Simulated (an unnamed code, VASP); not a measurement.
# InTe in two plane-wave programs, part 2 of 2

Aim: how closely do two programs agree when they are given the same cell, functional and k mesh?

VASP 6.6.1 and the unnamed code.

So far: Starting point; VASP: relaxation of cell and atoms, PBEsol, spin-orbit coupling.

## (3) the unnamed code: relaxation of cell and atoms, PBEsol, spin-orbit coupling

Level of this step: the unnamed code beside VASP: Kohn-Sham DFT, plane waves, PBEsol, spin-orbit coupling (unnamed code).

The unnamed code runs on its fully relativistic PAW (standard-fr) files.

The same cell, functional, mesh and smearing now go to the unnamed code, which takes its cutoff from its data sets.

Input file input.yaml:

```yaml
crystal:
  lattice:
    - [0.0, 3.08, 3.08]
    - [3.08, 0.0, 3.08]
    - [3.08, 3.08, 0.0]
  atoms:
    - { symbol: Te, position: [0.5, 0.5, 0.5] }
    - { symbol: In, position: [0.0, 0.0, 0.0] }
hamiltonian:
  xc: pbesol
  pseudopotentials: { kind: paw_fr }
magnetization:
  noncollinear: true
  spin_orbit: true
kpoints:
  mp_grid: { grid: [6, 6, 6] }
scf:
  occupations: { method: methfessel_paxton, width: 0.1 }
relax:
  f_tol: 0.01
  max_steps: 60
  cell: { stress_tol: 0.05 }
output:
  forces: true
  stress: true
```

Launch:

```sh
$ dft run input.yaml --threads 4 --pin off --max-ram 9216MiB --backend cpu --events-out ev --progress --plain --runs-dir out
```

Numbers of over 12 decimals in the logs are rounded to 6 here.

The program printed:

```text
Engine: dft, aarch64-unknown-linux-gnu
Pseudopotentials: kind: paw_fr
Pseudopotential: Te, paw_fr, valence charge 16, recommended cutoff 420 eV (normal), Te.paw#standard-fr
Pseudopotential: In, paw_fr, valence charge 13, recommended cutoff 420 eV (normal), In.paw#standard-fr
Functional definition: PBEsol
  exchange = pbesol_x
  correlation = pbesol_c
non-collinear run that drives no moment, with spin-orbit: no starting moment large enough to seed its density (crystal.atoms[].spin), no starting occupations that ask for one, no magnetisation constraint and no magnetic field, so the semilocal B_xc is pinned to zero
Crystal: 2 atoms, lattice volume = 58.436 Å³
Basis set: ecut = 420 eV, 1139 PW (Γ), exchange–correlation on 60×60×60 points (8 copies of the dense FFT grid, shifted against one another)
Bands: 38, of which v1, the nominal top of the filled ones, is band 29 counted from 1 (28 counted from 0)
Symmetry: 48 space group operations + 48 with time reversal
Magnetic group: BNS 225.117 (UNI 1619), of the structure as read, at distance tolerance 3.9e-5 Å
k-points: 16 of 216
Projection manifold: j_resolved (fully-relativistic pseudo-atomic orbitals)
Non-local potential: Te, projectors of the file, l = 0: 2, l = 1: 4, l = 2: 4, l = 3: 4
Non-local potential: In, projectors of the file, l = 0: 2, l = 1: 4, l = 2: 4, l = 3: 4
PAW form: soft (Blöchl's): semilocal exchange-correlation on the pseudo side does not see the compensation charge
PAW frozen core: Te, regenerated for the run's functional, and the local potential with it (the file was generated under x = pbe(κ = 0.804, μ = 0.219515), c = pbe(β = 0.066725))
PAW frozen core: In, regenerated for the run's functional, and the local potential with it (the file was generated under x = pbe(κ = 0.804, μ = 0.219515), c = pbe(β = 0.066725))
PAW one-centre angular grid: Te, 590 points (default); XC on 64 Gauss nodes
PAW one-centre angular grid: In, 590 points (default); XC on 64 Gauss nodes
Initial density: superposition of atomic densities (chi_scale 0.1, normalization cell, long waves kept (reshape's long-wave potential 0.00 eV rms))
Initial wavefunctions: pseudopotential atomic-orbital guess
Functional: x = pbesol(κ = 0.804, μ = 0.123457), c = pbesol(β = 0.046)
SCF iter   1: F=—  HF=-12432.004439 eV  |F-HF|=—  |Δ(HF+E_count)|=         —  Δρ=1.67e-2  dr2=1.26e-1  dr2_m=0.00e0 (ungated)  ethr=3.10e-3  |M|=0.00e0 ∫|m|=0.00e0 μB  |m|>n=0.0e0 m-floor=0.0e0 τ_xc=0.0e0  β_m=0.30  ⟨swp⟩=10.4  Hψ=1728  notcnv=0
preconditioner: auto → Kerker (q_TF=auto, 2.428 Å⁻¹)  [metal: Δε(μ)=0.023 eV  Ē_g=14.335 eV  σ=0.100 eV  W_gap=0.19  n_scr=14 (ndim 8)  ℏωp=21.2 eV  f_vac=0.000  D(μ)=4.60/eV (n_scr^D=58)]
spin=Noncollinear: Kerker preconditioning applied to the charge; magnetization (m_x, m_y, m_z) channels mix plain (no charge-response kernel on spin).
SCF iter   2: F=—  HF=-12431.986448 eV  |F-HF|=—  |Δ(HF+E_count)|=   1.80e-2  S|Δr|=    0.00e0  Δρ=1.21e-2  dr2=6.76e-2  dr2_m=0.00e0 (ungated)  ethr=4.36e-4  |M|=0.00e0 ∫|m|=0.00e0 μB  |m|>n=0.0e0 m-floor=0.0e0 τ_xc=0.0e0  β_m=0.65  ⟨swp⟩=1.2  Hψ=372  notcnv=0  defer=2
SCF iter   3: F=—  HF=-12431.970034 eV  |F-HF|=—  |Δ(HF+E_count)|=   1.64e-2  S|Δr|=    0.00e0  Δρ=3.07e-3  dr2=4.42e-3  dr2_m=0.00e0 (ungated)  ethr=2.33e-4  |M|=0.00e0 ∫|m|=0.00e0 μB  |m|>n=0.0e0 m-floor=0.0e0 τ_xc=0.0e0  β_m=0.68  ⟨swp⟩=2.0  Hψ=563  notcnv=0  defer=2
SCF iter   4: F=—  HF=-12431.969181 eV  |F-HF|=—  |Δ(HF+E_count)|=   8.53e-4  S|Δr|=    0.00e0  Δρ=1.05e-3  dr2=8.47e-4  dr2_m=0.00e0 (ungated)  ethr=1.52e-5  |M|=0.00e0 ∫|m|=0.00e0 μB  |m|>n=0.0e0 m-floor=0.0e0 τ_xc=0.0e0  β_m=0.81  ⟨swp⟩=2.0  Hψ=365  notcnv=0  defer=2
SCF iter   5: F=—  HF=-12431.969317 eV  |F-HF|=—  |Δ(HF+E_count)|=   1.37e-4  S|Δr|=    0.00e0  Δρ=3.88e-4  dr2=1.46e-4  dr2_m=0.00e0 (ungated)  ethr=2.92e-6  |M|=0.00e0 ∫|m|=0.00e0 μB  |m|>n=0.0e0 m-floor=0.0e0 τ_xc=0.0e0  β_m=0.90  ⟨swp⟩=2.0  Hψ=436  notcnv=0  defer=2
SCF iter   6: F=—  HF=-12431.969364 eV  |F-HF|=—  |Δ(HF+E_count)|=   4.66e-5  S|Δr|=    0.00e0  Δρ=7.17e-5  dr2=3.25e-6  dr2_m=0.00e0 (ungated)  ethr=5.03e-7  |M|=0.00e0 ∫|m|=0.00e0 μB  |m|>n=0.0e0 m-floor=0.0e0 τ_xc=0.0e0  β_m=0.95  ⟨swp⟩=2.0  Hψ=356  notcnv=0  defer=2
SCF iter   7: F=—  HF=-12431.969361 eV  |F-HF|=—  |Δ(HF+E_count)|=   2.74e-6  S|Δr|=    0.00e0  Δρ=2.98e-5  dr2=5.25e-7  dr2_m=0.00e0 (ungated)  ethr=1.12e-8  |M|=0.00e0 ∫|m|=0.00e0 μB  |m|>n=0.0e0 m-floor=0.0e0 τ_xc=0.0e0  β_m=0.98  ⟨swp⟩=2.0  Hψ=469  notcnv=0  defer=2
SCF iter   8: F=-12431.969361 eV  HF=-12431.969361 eV  |F-HF|=2.23e-8  |Δ(HF+E_count)|=   1.08e-7  S|Δr|=    0.00e0  Δρ=5.64e-6  dr2=2.78e-8  dr2_m=0.00e0 (ungated)  ethr=3.45e-10  |M|=0.00e0 ∫|m|=0.00e0 μB  |m|>n=0.0e0 m-floor=0.0e0 τ_xc=0.0e0  ⟨swp⟩=4.8  Hψ=1017  notcnv=0
SCF 1 converged in 8 iterations: F = -12431.969361 eV  dr2 = 2.78e-8
  greatest PAW one-centre occupation: 0.998 electrons in one spin orbital (limit 2), on the Te atom at site 0 (counted from 0), in its partial waves of l = 2
relax step   1: F+E_penalty+E_count = -12431.96936111 eV  Δ(F+E_penalty+E_count) = +0.000e0 eV  max|allowed force component| = 1.570e-29 eV/Å  Δτ_max = 0.0000 Å  P = +0.153 GPa  Ω = 58.436 Å³  (8 SCF iters, dr2 threshold 1.00e-7 eV, accepted)
[...]
relax step   2: F+E_penalty+E_count = -12431.96938504 eV  Δ(F+E_penalty+E_count) = -2.393e-5 eV  max|allowed force component| = 5.604e-30 eV/Å  Δτ_max = 0.0000 Å  P = -0.053 GPa  Ω = 58.692 Å³  energy of the carried Pulay correction = -5.512e-5 eV  (4 SCF iters, dr2 threshold 5.88e-8 eV, accepted)
[...]
relax step   3: F+E_penalty+E_count = -12431.96941045 eV  Δ(F+E_penalty+E_count) = -2.541e-5 eV  max|allowed force component| = 8.875e-30 eV/Å  Δτ_max = 0.0000 Å  P = -0.000 GPa  Ω = 58.626 Å³  energy of the carried Pulay correction = -4.086e-5 eV  (3 SCF iters, dr2 threshold 7.15e-9 eV, accepted)
[...]
relax step   4: F+E_penalty+E_count = -12431.96945443 eV  Δ(F+E_penalty+E_count) = -4.398e-5 eV  max|allowed force component| = 4.980e-30 eV/Å  Δτ_max = 0.0000 Å  P = -0.000 GPa  Ω = 58.626 Å³  stress off target by 3.48e-4 GPa  SCF on the basis re-selected at this cell (its energy is not comparable with the rows above)  (6 SCF iters)
basis re-selected at this cell: Δ(F+E_penalty+E_count) = -4.398e-5 eV, ΔP = -0.000 GPa vs the last step (what re-selecting the basis moved, of the pressure what is left beyond the Pulay correction that the steps carried, after the strain that the cell walked since its last selection, with what the two solves' SCF thresholds leave and, on support functions, any second-order correction that the steps lacked; it is no m [...]
SCF converged after 6 iterations
Stability not checked: this state was not tested for a lower state beside it, because cold or Methfessel-Paxton smearing, or corrected tetrahedra, fill the levels in a way that the test cannot read (fill_not_monotonic; see scf.lower_state_search)
Magnetization: |M| = 0.0000 μB,  M = (+0.0000, +0.0000, +0.0000) μB
Absolute magnetization: 0.0000 μB (∫|m|)
  site 0: m = (+0.0000, +0.0000, +0.0000) μB, |m| = 0.0000 μB  (R = 1.27 Å)
  site 1: m = (+0.0000, +0.0000, +0.0000) μB, |m| = 0.0000 μB  (R = 1.27 Å)
Free energy (F): -12431.969454 eV
Harris-Foulkes:  -12431.969454 eV  (|F-HF|=9.09e-12)
Internal energy: -12431.964507 eV  (E = F + TS)
E sigma→0 (E₀):  -12431.968217 eV
Entropy (-TS):   -0.004948 eV (-2.474 meV/atom)
Fermi energy:    9.506867 eV
--- Per-component energies (eV) ---
  E_band       = -280.673339
  E_kinetic    = 423.551929
  E_local      = -2326.120554  (includes V_loc(G=0)·N_el)
  E_nonlocal   = 60.860673
  E_hartree    = 1223.365851
  E_xc         = -337.683385
  E_vxc        = -204.872892  (∫ρ·V_xc dr)
  E_paw        = -8672.241382  (= ΣΔE_a)
  E_vpaw       = -680.824103  (= ΣTr[D̂ρ^β])
  E_aug_tail   = -0.000126  (compensation charges beyond the density's cutoff)
  E_ewald      = -2804.314977
  E_core_change = 0.617463  (= ΣΔE_core)
  E_smearing   = -0.004948  (= −TS)
  E_closure    = 0.000000  (closes the sum)
  Σ components = -12431.969454   (vs F -12431.969454, Δ=0.00e0)
--- Forces (eV/Å), atoms counted from 1 ---
  atom   1  Te     0.00000000    -0.00000000     0.00000000
  atom   2  In    -0.00000000     0.00000000     0.00000000
  max |Σ_I F_I| component: 1.02e-29 eV/Å
--- Stress (GPa, compression-positive) ---
       -0.000348      -0.000000      -0.000000
       -0.000000      -0.000348      -0.000000
       -0.000000      -0.000000      -0.000348
  P = ⅓ Tr σ = -0.0003 GPa (-0.003 kbar)
--- Relaxed structure (3 steps of the walk, 3 accepted, 1 SCFs on fresh bases) ---
  F+E_penalty+E_count = -12431.96945443 eV   max|allowed force component| = 4.980e-30 eV/Å   (the final SCF, on the basis selected at the relaxed cell)
  cell:  # Å, volume = 58.6256 Å³
    - [0, 3.083323, 3.083323]
    - [3.083323, 0, 3.083323]
    - [3.083323, 3.083323, 0]
  atoms:
    - { symbol: Te, position: [0.5, 0.5, 0.5] }
    - { symbol: In, position: [0, 0, 0] }
```

The job ended after 4.7 s (4 threads of Arm Neoverse V2, shared host; peak memory 0.58 GiB; 17 s of CPU time).

## (4) Comparison

Known differences besides the PAW data sets themselves: spin-orbit coupling enters by fully relativistic files in the unnamed code and inside the spheres in VASP; both relaxations stop at a tolerance, which leaves soft axes loose, and VASP keeps its plane-wave basis; the data sets hold 29 valence electrons in the unnamed code (fully relativistic PAW (standard-fr) files) and 19 in VASP; the cutoff is 420 eV in the unnamed code and 450 eV in VASP; the unnamed code makes its cores anew for this functional, VASP keeps those of its PBE data sets; the unnamed code adds a Pulay correction to the stress that steers its cell, VASP none. Total energies have different zeros and are not compared.

Compared:

```
                                         quantity  unnamed  VASP  difference
                                      volume (Å³)   58.63  58.75     -0.22 %
edge a after relaxation, in the typed setting (Å)   4.361  4.364     -0.07 %
```

The walks stopped with 0.00 GPa left in the unnamed code and -0.03 GPa in VASP; each walk ends within a tolerance, so the volume difference is uncertain by about these residues over the bulk modulus, most in soft cells.

## (5) Outcome

| Property | Result |
| --- | --- |
| difference in volume (relaxation of cell and atoms, PBEsol, spin-orbit coupling) | -0.22 % |

**Reading.** The difference in volume is -0.22 % (relaxation of cell and atoms, PBEsol, spin-orbit coupling), within the 1.2 % picked in this series as the mark of a large difference, as far as the stopping tolerances let one tell. How closely two codes agree says nothing of how well the functional describes the real material.

[Lines on the potential files, build, host, timing and source positions are cut from VASP's logs without a mark.]

[Logs are printed without paths, hosts, clocks, repeated set-up lines and the standing remarks that a program may print on its own settings, such as how far it seeks lower states.]

[Hosts, paths, dates, database ids (printed as entryN), source tags and the programs' standing remarks are cut or masked in the printed files.]
